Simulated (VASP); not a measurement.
# LuP (Fm-3m) in VASP: further runs, part 2 of 2

VASP 6.6.1. Earlier steps stand in the parts before.

## 4. Single point, PBEsol

This run uses another cell than the first one, of 18.92 Å³/atom, 1.062 times its volume.

INCAR reads:

```
PREC = Accurate
ENCUT = 520
EDIFF = 1E-6
ISMEAR = -1
SIGMA = 0.05
LREAL = False
LASPH = True
NELM = 100
ALGO = Normal
ISIF = 2
LWAVE = False
LCHARG = False
GGA = PS
NBANDS = 22
```

KPOINTS reads:

```
Automatic mesh
0
Gamma
  16 16 16
```

POSCAR reads:

```
LuP
1.0
    0.0000000000      2.6645651324      2.6645651324
    2.6645651324      0.0000000000      2.6645651324
    2.6645651324      2.6645651324      0.0000000000
Lu P
1 1
Direct
    0.0000000000      0.0000000000      0.0000000000
    0.5000000000      0.5000000000      0.5000000000
```

Potentials or basis: VASP PAW PBE potentials, release 64 (Lu, P).

Launch:

```console
$ cat potpaw_PBE.64/Lu/POTCAR potpaw_PBE.64/P/POTCAR > POTCAR
$ mpirun -np 1 vasp_std > vasp.out
```

OUTCAR:

```text
PREC = Accurate
   ENCUT = 520
   EDIFF = 1E-6
   ISMEAR = -1
   LREAL = False
   LASPH = True
   NELM = 100
   ISIF = 2
   GGA = PS

 ion  position               nearest neighbor table
   1  0.000  0.000  0.000-   2 2.66   2 2.66   2 2.66   2 2.66   2 2.66   2 2.66
   2  0.500  0.500  0.500-   1 2.66   1 2.66   1 2.66   1 2.66   1 2.66   1 2.66

  LATTYP: Found a face centered cubic cell.
 ALAT       =     5.3291302648

  Lattice vectors:

 A1 = (   0.0000000000,   2.6645651324,   2.6645651324)
 A2 = (   2.6645651324,   0.0000000000,   2.6645651324)
 A3 = (   2.6645651324,   2.6645651324,   0.0000000000)

Analysis of symmetry for initial positions (statically):
=====================================================================
 Subroutine PRICEL returns:
 Original cell was already a primitive cell.

 Routine SETGRP: Setting up the symmetry group for a
 face centered cubic supercell.

 Subroutine GETGRP returns: Found 48 space group operations
 (whereof 48 operations were pure point group operations)
 out of a pool of 48 trial point group operations.
[... 157 lines left out ...]
  ---------------------------------------------------
  free energy    TOTEN  =       -13.85068562 eV

  energy without entropy =      -13.84841399  energy(sigma->0) =      -13.84954981

 E-fermi :   4.7113     XC(G=0): -11.6371

 val. band max:        4.6978720810   @ k =   0.0625   0.0625   0.0000
 cond. band min:       4.7180002472   @ k =   0.1250   0.1250   0.0000
 fundamental gap:      0.0201281663
 Fermi energy:         4.7113241041

 k-point     1 :       0.0000    0.0000    0.0000
  band No.  band energies     occupation
      1     -50.5687      2.00000
      2     -21.2075      2.00000
      3     -21.2075      2.00000
      4     -21.2075      2.00000
      5      -6.8136      2.00000
      6       0.4606      2.00000
[... 589 lines left out ...]
     21      10.8370      0.00000
     22      14.2270      0.00000

 [... further k-points ...]

------------------------ aborting loop because EDIFF is reached ----------------------------------------

  FORCE on cell =-STRESS in cart. coord.  units (eV):
  Direction    XX          YY          ZZ          XY          YZ          ZX
  --------------------------------------------------------------------------------------
  -------------------------------------------------------------------------------------
  Total        1.7703824      1.7703824      1.7703824     -0.0000000      0.0000000      0.0000000
  in kB       74.9667445     74.9667445     74.9667445     -0.0000000      0.0000000      0.0000000
  external PRESSURE =      74.9667445 kB  Pullay stress =       0.0000000 kB

 VOLUME and BASIS-vectors are now :
 -----------------------------------------------------------------------------
  energy-cutoff  :      520.00
  volume of cell :       37.84
      direct lattice vectors                 reciprocal lattice vectors
     0.000000000  2.664565132  2.664565132    -0.187647881  0.187647881  0.187647881
     2.664565132  0.000000000  2.664565132     0.187647881 -0.187647881  0.187647881
     2.664565132  2.664565132  0.000000000     0.187647881  0.187647881 -0.187647881

 POSITION                                       TOTAL-FORCE (eV/Angst)
 -----------------------------------------------------------------------------------
      0.00000      0.00000      0.00000         0.000000      0.000000     -0.000000
      2.66457      2.66457      2.66457         0.000000      0.000000      0.000000
 -----------------------------------------------------------------------------------
    total drift:                               -0.000000     -0.000000      0.000000

  FREE ENERGIE OF THE ION-ELECTRON SYSTEM (eV)
  ---------------------------------------------------
  free  energy   TOTEN  =       -13.8506856204 eV

  energy  without entropy=      -13.8484139918  energy(sigma->0) =      -13.84954981
```

OSZICAR:

```text
N       E                     dE             d eps       ncg     rms          rms(c)
DAV:   1     0.127622606295E+03    0.12762E+03   -0.12158E+04  8532   0.441E+03
DAV:   2    -0.330919750725E+01   -0.13093E+03   -0.12455E+03  7288   0.470E+02
DAV:   3    -0.138838860224E+02   -0.10575E+02   -0.10427E+02  7352   0.845E+01
DAV:   4    -0.143222150146E+02   -0.43833E+00   -0.43689E+00  8960   0.154E+01
DAV:   5    -0.143338785850E+02   -0.11664E-01   -0.11662E-01  8240   0.236E+00    0.682E+00
DAV:   6    -0.138812118511E+02    0.45267E+00   -0.10848E+00 11318   0.501E+01    0.375E+00
DAV:   7    -0.138554320141E+02    0.25780E-01   -0.34397E-01  8998   0.525E+00    0.172E+00
DAV:   8    -0.138507718126E+02    0.46602E-02   -0.26929E-02 10444   0.152E+00    0.407E-01
DAV:   9    -0.138506068660E+02    0.16495E-03   -0.18432E-03 10572   0.456E-01    0.102E-01
DAV:  10    -0.138506770090E+02   -0.70143E-04   -0.13604E-04  9206   0.980E-02    0.415E-02
DAV:  11    -0.138506856246E+02   -0.86155E-05   -0.22041E-05 10282   0.641E-02    0.743E-03
DAV:  12    -0.138506856204E+02    0.41382E-08   -0.13932E-06  6230   0.214E-02
   1 F= -.13850686E+02 E0= -.13849550E+02  d E =-.227163E-02
```

Wall time 58 s (1 thread of Intel Xeon Platinum 8559C (Emerald Rapids), shared host); peak memory 0.26 GiB.

Results:

```
Free energy            : -13.8507 eV
Pressure               : 7.5 GPa
Band gap on the k mesh : zero (band 15 reaches 5.57 eV, above the bottom of band 16 at 4.09 eV)
```

Caveat: the PAW data sets were made with another functional, which shifts forces and pressure a little; spin-orbit coupling is left out, which moves the levels of the heavy elements.

## 5. Single point, PBEsol

This run uses another cell than the first one, of 19.42 Å³/atom, 1.091 times its volume.

INCAR reads:

```
PREC = Accurate
ENCUT = 520
EDIFF = 1E-7
ISMEAR = -1
SIGMA = 0.05
LREAL = F
LASPH = T
NELM = 100
ALGO = Normal
ISIF = 2
LWAVE = F
LCHARG = F
GGA = PS
NBANDS = 22
```

KPOINTS reads:

```
regular mesh
0
Gamma
  16 16 16
```

POSCAR reads:

```
LuP
1.0
    0.0000000000      2.6881049095      2.6881049095
    2.6881049095      0.0000000000      2.6881049095
    2.6881049095      2.6881049095      0.0000000000
Lu P
1 1
Direct
    0.0000000000      0.0000000000      0.0000000000
    0.5000000000      0.5000000000      0.5000000000
```

Launch:

```console
$ cat potpaw_PBE.64/Lu/POTCAR potpaw_PBE.64/P/POTCAR > POTCAR
$ mpirun -np 1 vasp_std > vasp.out
```

Run time: 69 s. Hardware: 1 thread of Intel Xeon Platinum 8559C (Emerald Rapids), shared host; peak memory 0.26 GiB.

It converged, with:

| Quantity | Value |
| --- | --- |
| Free energy | -13.8886 eV |
| Pressure | 4.4 GPa |
| Band gap on the k mesh | zero (band 15 reaches 5.33 eV, above the bottom of band 16 at 3.89 eV) |

Levels at points of the mesh, in eV from the Fermi level:
```
           k point  band 13  band 14  band 15  band 16  band 17  band 18
(0.00, 0.00, 0.00)     0.80     0.80     0.80     1.52     1.52     1.52
(0.50, 0.00, 0.00)    -4.14    -2.28    -2.28     4.23     5.04     5.04
(0.50, 0.50, 0.00)    -3.18    -0.85    -0.64    -0.64     3.69     3.90
```

Caveat: the PAW data sets were made with another functional, which shifts forces and pressure a little; spin-orbit coupling is left out, which moves the levels of the heavy elements.

## 6. Summary

```tsv
cell	gap on the mesh (eV)	pressure (GPa)
a = 3.693 Å, angles 60.0°, 2 atoms	none	15.6
a = 3.738 Å, angles 60.0°, 2 atoms	none	10.5
a = 3.768 Å, angles 60.0°, 2 atoms	none	7.5
a = 3.802 Å, angles 60.0°, 2 atoms	none	4.4
```

Alike in all rows: task single point; level PBEsol; potentials or basis VASP PAW PBE potentials, release 64 (Lu, P); no spin polarisation; k mesh 16 × 16 × 16; cutoff (eV) 520; smearing fermi-dirac 0.05 eV.

Caveats: the PAW data sets were made with another functional, which shifts forces and pressure a little; spin-orbit coupling is left out, which moves the levels of the heavy elements.

Absolute energies hang on the potentials; compare differences alone.
